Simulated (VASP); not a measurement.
# Sn4As3 (R-3m) in VASP: notebook

Sn4As3 is run at these levels: r2SCAN; tasks: single point.

Everything below comes from runs of VASP 6.6.1. Logs are shortened: lines on timing, memory, paths and dates and some standing lists are left out, and cuts for length are marked.

**1. The cell of the first run**

It takes space group R-3m (No. 166, trigonal). Conventional cell: a = 4.073 Å, b = 4.073 Å, c = 35.907 Å, α = 90.00°, β = 90.00°, γ = 120.00°. As (site symmetry -3m) has 6 Sn at 2.91 Å within 3.8 Å. Within 3.8 Å of As (site symmetry 3m) lie 6 Sn at 2.91 Å. Within 3.8 Å of Sn (site symmetry 3m) lie 3 Sn at 2.91 Å and 3 As at 2.91 Å. Within 3.8 Å of Sn (site symmetry 3m) lie 6 As at 2.91 Å.

**2. Single point, r2SCAN**

Input file POSCAR:

```
Sn4As3
1.0
   12.1977990900      0.0000000000      0.0000000000
   11.5179139200      4.0154695800      0.0000000000
   11.5179139200      1.9501817300      3.5101037000
As Sn
3 4
Direct
    0.0000000000      0.0000000000      0.0000000000
    0.4286000000      0.4286000000      0.4286000000
    0.5714000000      0.5714000000      0.5714000000
    0.1429000000      0.1429000000      0.1429000000
    0.8571000000      0.8571000000      0.8571000000
    0.2857000000      0.2857000000      0.2857000000
    0.7143000000      0.7143000000      0.7143000000
```

Input file INCAR.step1:

```
SYSTEM = Sn4As3
ALGO = Normal ; EDIFF = 1E-4
ENCUT = 520 ; GGA = PE
ISMEAR = 0 ; LASPH = .True.
LCHARG = .False. ; LREAL = .False.
LWAVE = .True. ; NBANDS = 44
NELM = 100 ; PREC = Accurate
SIGMA = 0.0188
```

Input file INCAR.step2:

```
SYSTEM = Sn4As3
ALGO = Normal ; EDIFF = 1E-7
ENCUT = 520 ; ISIF = 2
ISMEAR = 0 ; ISTART = 1
LASPH = .True. ; LCHARG = .False.
LMIXTAU = .True. ; LREAL = .False.
LWAVE = .False. ; METAGGA = R2SCAN
NBANDS = 44 ; NELM = 100
PREC = Accurate ; SIGMA = 0.0188
```

Input file KPOINTS:

```
k-points
0
Gamma
  5 5 5
  0 0 0
```

Potentials or basis: VASP PAW PBE potentials, release 64 (As, Sn_d).

Command:

```console
cat potpaw_PBE.64/As/POTCAR potpaw_PBE.64/Sn_d/POTCAR > POTCAR
cp INCAR.step1 INCAR
mpirun -np 1 vasp_std > vasp.out
cp INCAR.step2 INCAR
mpirun -np 1 vasp_std > vasp.out
```

OUTCAR:

```text
SYSTEM = Sn4As3
   EDIFF = 1E-7
   ENCUT = 520
   ISIF = 2
   ISMEAR = 0
   ISTART = 1
   LASPH = .True.
   LREAL = .False.
   METAGGA = R2SCAN
   NELM = 100
   PREC = Accurate

 ion  position               nearest neighbor table
   1  0.000  0.000  0.000-   7 2.91   6 2.91   7 2.91   6 2.91   7 2.91   6 2.91
   2  0.429  0.429  0.429-   4 2.91   7 2.91   4 2.91   7 2.91   4 2.91   7 2.91
   3  0.571  0.571  0.571-   5 2.91   6 2.91   5 2.91   6 2.91   5 2.91   6 2.91
   4  0.143  0.143  0.143-   5 2.91   5 2.91   5 2.91   2 2.91   2 2.91   2 2.91
   5  0.857  0.857  0.857-   4 2.91   4 2.91   4 2.91   3 2.91   3 2.91   3 2.91
   6  0.286  0.286  0.286-   1 2.91   3 2.91   1 2.91   3 2.91   1 2.91   3 2.91
   7  0.714  0.714  0.714-   2 2.91   1 2.91   2 2.91   1 2.91   2 2.91   1 2.91

  LATTYP: Found a trigonal (rhomboedric) cell.
 ALAT       =    12.1978021722
 COS(alpha) =     0.9442614134

  Lattice vectors:

 A1 = (  12.1977990900,   0.0000000000,   0.0000000000)
 A2 = (  11.5179139200,   4.0154695800,   0.0000000000)
 A3 = (  11.5179139200,   1.9501817300,   3.5101037000)

Analysis of symmetry for initial positions (statically):
=====================================================================
 Subroutine PRICEL returns:
 Original cell was already a primitive cell.

 Routine SETGRP: Setting up the symmetry group for a
 trigonal (rhombohedral) supercell.

 Subroutine GETGRP returns: Found 12 space group operations
 (whereof 12 operations were pure point group operations)
 out of a pool of 12 trial point group operations.

The static configuration has the point symmetry D_3d.

Analysis of symmetry for dynamics (positions and initial velocities):
=====================================================================
 Subroutine PRICEL returns:
 Original cell was already a primitive cell.

 Routine SETGRP: Setting up the symmetry group for a
 trigonal (rhombohedral) supercell.

 Subroutine GETGRP returns: Found 12 space group operations
 (whereof 12 operations were pure point group operations)
 out of a pool of 12 trial point group operations.

The dynamic configuration has the point symmetry D_3d.

 Subroutine INISYM returns: Found 12 space group operations
 (whereof 12 operations are pure point group operations),
 and found     1 'primitive' translations

----------------------------------------------------------------------------------------

                                     Primitive cell

  volume of cell :     171.9245

  direct lattice vectors                    reciprocal lattice vectors
    12.197799090  0.000000000  0.000000000     0.081982003 -0.235155972 -0.138361944
    11.517913920  4.015469580  0.000000000     0.000000000  0.249036876 -0.138362626
    11.517913920  1.950181730  3.510103700     0.000000000  0.000000000  0.284891868

  length of vectors
    12.197799090 12.197800499 12.197802172     0.284891923  0.284892229  0.284891868

  position of ions in fractional coordinates (direct lattice)
     0.000000000  0.000000000  0.000000000
     0.428600000  0.428600000  0.428600000
     0.571400000  0.571400000  0.571400000
     0.142900000  0.142900000  0.142900000
     0.857100000  0.857100000  0.857100000
     0.285700000  0.285700000  0.285700000
     0.714300000  0.714300000  0.714300000

  ion indices of the primitive-cell ions
   primitive index   ion index
                 1           1
                 2           2
                 3           3
                 4           4
                 5           5
                 6           6
                 7           7

----------------------------------------------------------------------------------------

 KPOINTS: k-points

Automatic generation of k-mesh.
 Grid dimensions read from file:
 generate k-points for:    5    5    5

 Generating k-lattice:

  Cartesian coordinates                     Fractional coordinates (reciprocal lattice)
     0.016396401 -0.047031194 -0.027672389     0.200000000  0.000000000 -0.000000000
     0.000000000  0.049807375 -0.027672525     0.000000000  0.200000000 -0.000000000
     0.000000000  0.000000000  0.056978374     0.000000000  0.000000000  0.200000000

  Length of vectors
     0.056978385  0.056978446  0.056978374

  Shift w.r.t. Gamma in fractional coordinates (k-lattice)
     0.000000000  0.000000000  0.000000000

 Subroutine IBZKPT returns following result:
 ===========================================

 Found     19 irreducible k-points:

 Following reciprocal coordinates:
            Coordinates               Weight
  0.000000  0.000000  0.000000      1.000000
  0.200000  0.000000 -0.000000      6.000000
  0.400000  0.000000  0.000000      6.000000
  0.200000  0.200000 -0.000000      6.000000
  0.400000  0.200000  0.000000     12.000000
 -0.400000  0.200000  0.000000     12.000000
[... 11 lines left out ...]
  0.400000  0.400000  0.400000      2.000000
 -0.400000  0.400000  0.400000      6.000000
   k-points           NKPTS =     19   k-points in BZ     NKDIM =     19   number of bands    NBANDS=     44
   number of dos      NEDOS =    301   number of ions     NIONS =      7
   total plane-waves  NPLWV = 884736
   dimension x,y,z NGX =    96 NGY =   96 NGZ =   96
   dimension x,y,z NGXF=   192 NGYF=  192 NGZF=  192
   ions per type =               3   4
   NGX,Y,Z   is equivalent  to a cutoff of  13.08, 13.08, 13.08 a.u.
   NGXF,Y,Z  is equivalent  to a cutoff of  26.17, 26.17, 26.17 a.u.
 SYSTEM =  Sn4As3
   PREC   = accura    normal or accurate (medium, high low for compatibility)
   ISTART =      1    job   : 0-new  1-cont  2-samecut
   ICHARG =      0    charge: 1-file 2-atom 10-const
   ISPIN  =      1    spin polarized calculation?
   LNONCOLLINEAR =      F non collinear calculations
   LSORBIT =      F    spin-orbit coupling
   LASPH  =      T    aspherical Exc in radial PAW
   ENCUT  =  520.0 eV  38.22 Ry    6.18 a.u.  22.68 22.68 22.68*2*pi/ulx,y,z
   NELM   =    100;   NELMIN=  2; NELMDL=  0     # of ELM steps
   EDIFF  = 0.1E-06   stopping-criterion for ELM
   LREAL  =      F    real-space projection
   EDIFFG = 0.1E-05   stopping-criterion for IOM
   NSW    =      0    number of steps for IOM
   IBRION =     -1    ionic relax: 0-MD 1-quasi-New 2-CG
   NFREE  =      0    steps in history (QN), initial steepest desc. (CG)
   ISIF   =      2    stress and relaxation
   ISYM   =      2    0-nonsym 1-usesym 2-fastsym
   POTIM  = 0.5000    time-step for ionic-motion
   TEBEG  =    0.0;   TEEND  =   0.0 temperature during run
   PSTRESS=    0.0 pullay stress
   NELECT =      71.0000    total number of electrons
   NUPDOWN=      -1.0000    fix difference up-down
   EMIN   =  10.00;   EMAX   =-10.00  energy-range for DOS
   EFERMI =   0.00;   METHOD = LEGACY
   ISMEAR =     0;   SIGMA  =   0.02  broadening in eV -4-tet -1-fermi 0-gaus
   EFERMI_NEDOS =   21; number of points for ismear=-14 and -15
   IALGO  =     38    algorithm
   IMIX   =      4    mixing-type and parameters
     AMIX     =   0.40;   BMIX     =  1.00
     AMIX_MAG =   1.60;   BMIX_MAG =  1.00
  volume/ion in A,a.u.               =      24.56       165.74
  Fermi-wavevector in a.u.,A,eV,Ry     =   1.219125  2.303813 20.221885  1.486267
  Thomas-Fermi vector in A             =   2.354388
   LORBIT       =      0    0 simple, 1 ext, 2 COOP (PROOUT), +10 PAW based schemes
   METAGGA = R2SCAN    functional components
   LHFCALC =     F    Hartree Fock is set to
   AEXX    =    0.0000 exact exchange contribution
   IVDW    =     0    specifies the selected vdW correction
   LEPSILON=     F    determine dielectric tensor
   LRPA    =     F    only Hartree local field effects (RPA)
 non-spin polarized calculation
 Gauss-broadening in eV      SIGMA  =   0.02
  energy-cutoff  :      520.00
  volume of cell :      171.92
 maximum number of plane-waves:      4664
 NGX is ok and might be reduce to    96
   NGX = 45   NGY = 45   NGZ = 45

 number of electron      70.9999999 magnetization

 Free energy of the ion-electron system (eV)
  ---------------------------------------------------
  ext. energy  EPLUGINS =         0.00000000
  ---------------------------------------------------
  free energy    TOTEN  =      -143.02050024 eV

  energy without entropy =     -143.01999205  energy(sigma->0) =     -143.02024615

 E-fermi :   6.7483     XC(G=0): -10.8696

 val. band max:        6.7077226442   @ k =  -0.4000   0.2000   0.0000
 cond. band min:       6.7510354434   @ k =  -0.4000   0.4000  -0.0000
 fundamental gap:      0.0433127992
 Fermi energy:         6.7483150945

 k-point     1 :       0.0000    0.0000    0.0000
  band No.  band energies     occupation
      1     -15.7252      2.00000
      2     -15.7252      2.00000
      3     -15.5669      2.00000
      4     -15.5669      2.00000
      5     -15.5628      2.00000
      6     -15.4188      2.00000
[... 36 lines left out ...]
     43       9.8678      0.00000
     44      10.5259      0.00000

 k-point     2 :       0.2000    0.0000   -0.0000
  band No.  band energies     occupation
      1     -15.7186      2.00000
      2     -15.6957      2.00000
      3     -15.5727      2.00000
      4     -15.5427      2.00000
      5     -15.5397      2.00000
      6     -15.4281      2.00000
[... 36 lines left out ...]
     43      11.3100      0.00000
     44      11.6504      0.00000

 k-point     3 :       0.4000    0.0000    0.0000
  band No.  band energies     occupation
      1     -15.7081      2.00000
      2     -15.6196      2.00000
      3     -15.5808      2.00000
      4     -15.4857      2.00000
      5     -15.4819      2.00000
      6     -15.4506      2.00000
[... 741 lines left out ...]
     43      10.9738      0.00000
     44      10.9738      0.00000

 k-point    19 :      -0.4000    0.4000    0.4000
  band No.  band energies     occupation
      1     -15.7186      2.00000
      2     -15.6957      2.00000
      3     -15.5727      2.00000
      4     -15.5427      2.00000
      5     -15.5397      2.00000
      6     -15.4284      2.00000
[... 36 lines left out ...]
     43      10.9799      0.00000
     44      11.5081      0.00000

------------------------ aborting loop because EDIFF is reached ----------------------------------------

  FORCE on cell =-STRESS in cart. coord.  units (eV):
  Direction    XX          YY          ZZ          XY          YZ          ZX
  --------------------------------------------------------------------------------------
  -------------------------------------------------------------------------------------
  Total       -0.8338795      0.5444155      0.5710129     -0.2402563     -0.0239344     -0.1413633
  in kB       -7.7709861      5.0734492      5.3213119     -2.2389663     -0.2230464     -1.3173756
  external PRESSURE =       0.8745917 kB  Pullay stress =       0.0000000 kB

 VOLUME and BASIS-vectors are now :
 -----------------------------------------------------------------------------
  energy-cutoff  :      520.00
  volume of cell :      171.92
      direct lattice vectors                 reciprocal lattice vectors
    12.197799090  0.000000000  0.000000000     0.081982003 -0.235155972 -0.138361944
    11.517913920  4.015469580  0.000000000     0.000000000  0.249036876 -0.138362626
    11.517913920  1.950181730  3.510103700     0.000000000  0.000000000  0.284891868

 POSITION                                       TOTAL-FORCE (eV/Angst)
 -----------------------------------------------------------------------------------
      0.00000      0.00000      0.00000         0.000000      0.000000     -0.000000
     15.10113      2.55688      1.50443         0.510609      0.086455      0.050869
     20.13249      3.40877      2.00567        -0.510609     -0.086455     -0.050869
      5.03489      0.85249      0.50159        -1.750697     -0.296423     -0.174411
     30.19874      5.11316      3.00851         1.750697      0.296423      0.174411
     10.06625      1.70439      1.00284         0.328924      0.055692      0.032769
     25.16738      4.26126      2.50727        -0.328924     -0.055692     -0.032769
 -----------------------------------------------------------------------------------
    total drift:                               -0.000000     -0.000000     -0.000000

  FREE ENERGIE OF THE ION-ELECTRON SYSTEM (eV)
  ---------------------------------------------------
  free  energy   TOTEN  =      -143.0205002437 eV

  energy  without entropy=     -143.0199920485  energy(sigma->0) =     -143.02024615
```

Wall time 76 min (1 thread of Intel Xeon 6975P-C (Granite Rapids), shared host); peak memory 1.8 GiB.

What came out:

```yaml
Free_energy: -143.0205 eV
Pressure: 0.1 GPa
Largest_force: 1.784 eV/Å
Band_gap_on_the_k_mesh: zero (an odd number of electrons rules out a gap without spin polarisation)
```

Forces in eV/Å, atoms in the order of the input:
```
As   0.000  0.000  0.000
As   0.511  0.086  0.051
As  -0.511 -0.086 -0.051
Sn  -1.751 -0.296 -0.174
Sn   1.751  0.296  0.174
Sn   0.329  0.056  0.033
Sn  -0.329 -0.056 -0.033
```

Levels at points of the mesh, in eV from the Fermi level:
| k point | band 31 | band 32 | band 33 | band 34 | band 35 | band 36 | band 37 | band 38 | band 39 | band 40 |
| --- | --- | --- | --- | --- | --- | --- | --- | --- | --- | --- |
| (0.00, 0.00, 0.00) | -0.90 | -0.61 | -0.61 | 0.16 | 0.23 | 1.04 | 1.04 | 1.42 | 2.62 | 2.85 |

Caveat: the PAW data sets were made with another functional, which shifts forces and pressure a little; spin-orbit coupling is left out, which moves the levels of the heavy elements.

**3. Single point, r2SCAN**

POSCAR is that of step 2.

Input file INCAR.step1:

```
SYSTEM = Sn4As3
PREC = Accurate
ENCUT = 520
ISMEAR = 1
SIGMA = 0.15
LREAL = .FALSE.
LASPH = .TRUE.
NELM = 100
NBANDS = 44
GGA = PE
ALGO = Normal
EDIFF = 1E-4
LWAVE = .TRUE.
LCHARG = .FALSE.
```

Input file INCAR.step2:

```
SYSTEM = Sn4As3
PREC = Accurate
ENCUT = 520
EDIFF = 1E-6
ISMEAR = 1
SIGMA = 0.15
LREAL = .FALSE.
LASPH = .TRUE.
NELM = 100
ALGO = Normal
ISIF = 2
LWAVE = .FALSE.
LCHARG = .FALSE.
METAGGA = R2SCAN
LMIXTAU = .TRUE.
NBANDS = 44
ISTART = 1
```

Input file KPOINTS:

```
regular mesh
0
G
  5 5 5
  0 0 0
```

Potentials or basis: VASP PAW PBE potentials, release 64 (As, Sn_d).

Command:

```console
cat potpaw_PBE.64/As/POTCAR potpaw_PBE.64/Sn_d/POTCAR > POTCAR
cp INCAR.step1 INCAR
mpirun -np 1 vasp_std > vasp.out
cp INCAR.step2 INCAR
mpirun -np 1 vasp_std > vasp.out
```

It took 66 min on 1 thread of Intel Xeon 6975P-C (Granite Rapids), shared host; peak memory 1.8 GiB.

It converged, with:

```yaml
Free_energy: -143.0196 eV
Pressure: 0.1 GPa
Largest_force: 1.779 eV/Å
Band_gap_on_the_k_mesh: zero (an odd number of electrons rules out a gap without spin polarisation)
```

Forces in eV/Å, atoms in the order of the input:
```
As   0.000  0.000  0.000
As   0.506  0.086  0.050
As  -0.506 -0.086 -0.050
Sn  -1.746 -0.296 -0.174
Sn   1.746  0.296  0.174
Sn   0.330  0.056  0.033
Sn  -0.330 -0.056 -0.033
```

Stress tensor (GPa, compression positive):
```
-0.79 -0.22 -0.13
-0.22  0.49 -0.02
-0.13 -0.02  0.52
```

Levels at points of the mesh, in eV from the Fermi level:
| k point | band 31 | band 32 | band 33 | band 34 | band 35 | band 36 | band 37 | band 38 | band 39 | band 40 |
| --- | --- | --- | --- | --- | --- | --- | --- | --- | --- | --- |
| (0.00, 0.00, 0.00) | -0.92 | -0.63 | -0.63 | 0.14 | 0.21 | 1.02 | 1.02 | 1.40 | 2.61 | 2.84 |

Caveat: the PAW data sets were made with another functional, which shifts forces and pressure a little; spin-orbit coupling is left out, which moves the levels of the heavy elements.

The gap in the log of VASP goes by the Fermi energy; the results here count the filled bands.